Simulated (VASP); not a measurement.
VASP, PAW. Band gap of Ge (diamond) (no spin-orbit coupling).

```tsv
level	band gap (eV)
optB88-vdW (own cell)	0 (metallic)
PBEsol (own cell)	0 (metallic)
```

Problem. Estimate the band gap from r2SCAN (own cell), rev-vdW-DF2 (own cell), revTPSS (own cell) and from experiment.

Solution. 
```
Property                                                                                                                                                                   Value
----------------------  --------------------------------------------------------------------------------------------------------------------------------------------------------
r2SCAN (own cell)                                                                                                                                                        0.33 eV
rev-vdW-DF2 (own cell)                                                                                                                                           0 (metallic) eV
revTPSS (own cell)                                                                                                                                                       0.33 eV
measured                0.79 eV (as given by Anna Miglio et al., npj Computational Materials (2020), arXiv:2011.12765; measured zero-point renormalisation of 52 meV added back)
```

Only levels that ran to the end are used. Left out are those held back, those with too coarse a band path, GW runs whose mesh misses a band edge, hybrids' fits of cells that aren't cubic and levels without matching references; a question may draw on a part of the rest.

The compound is Ge in the diamond structure.
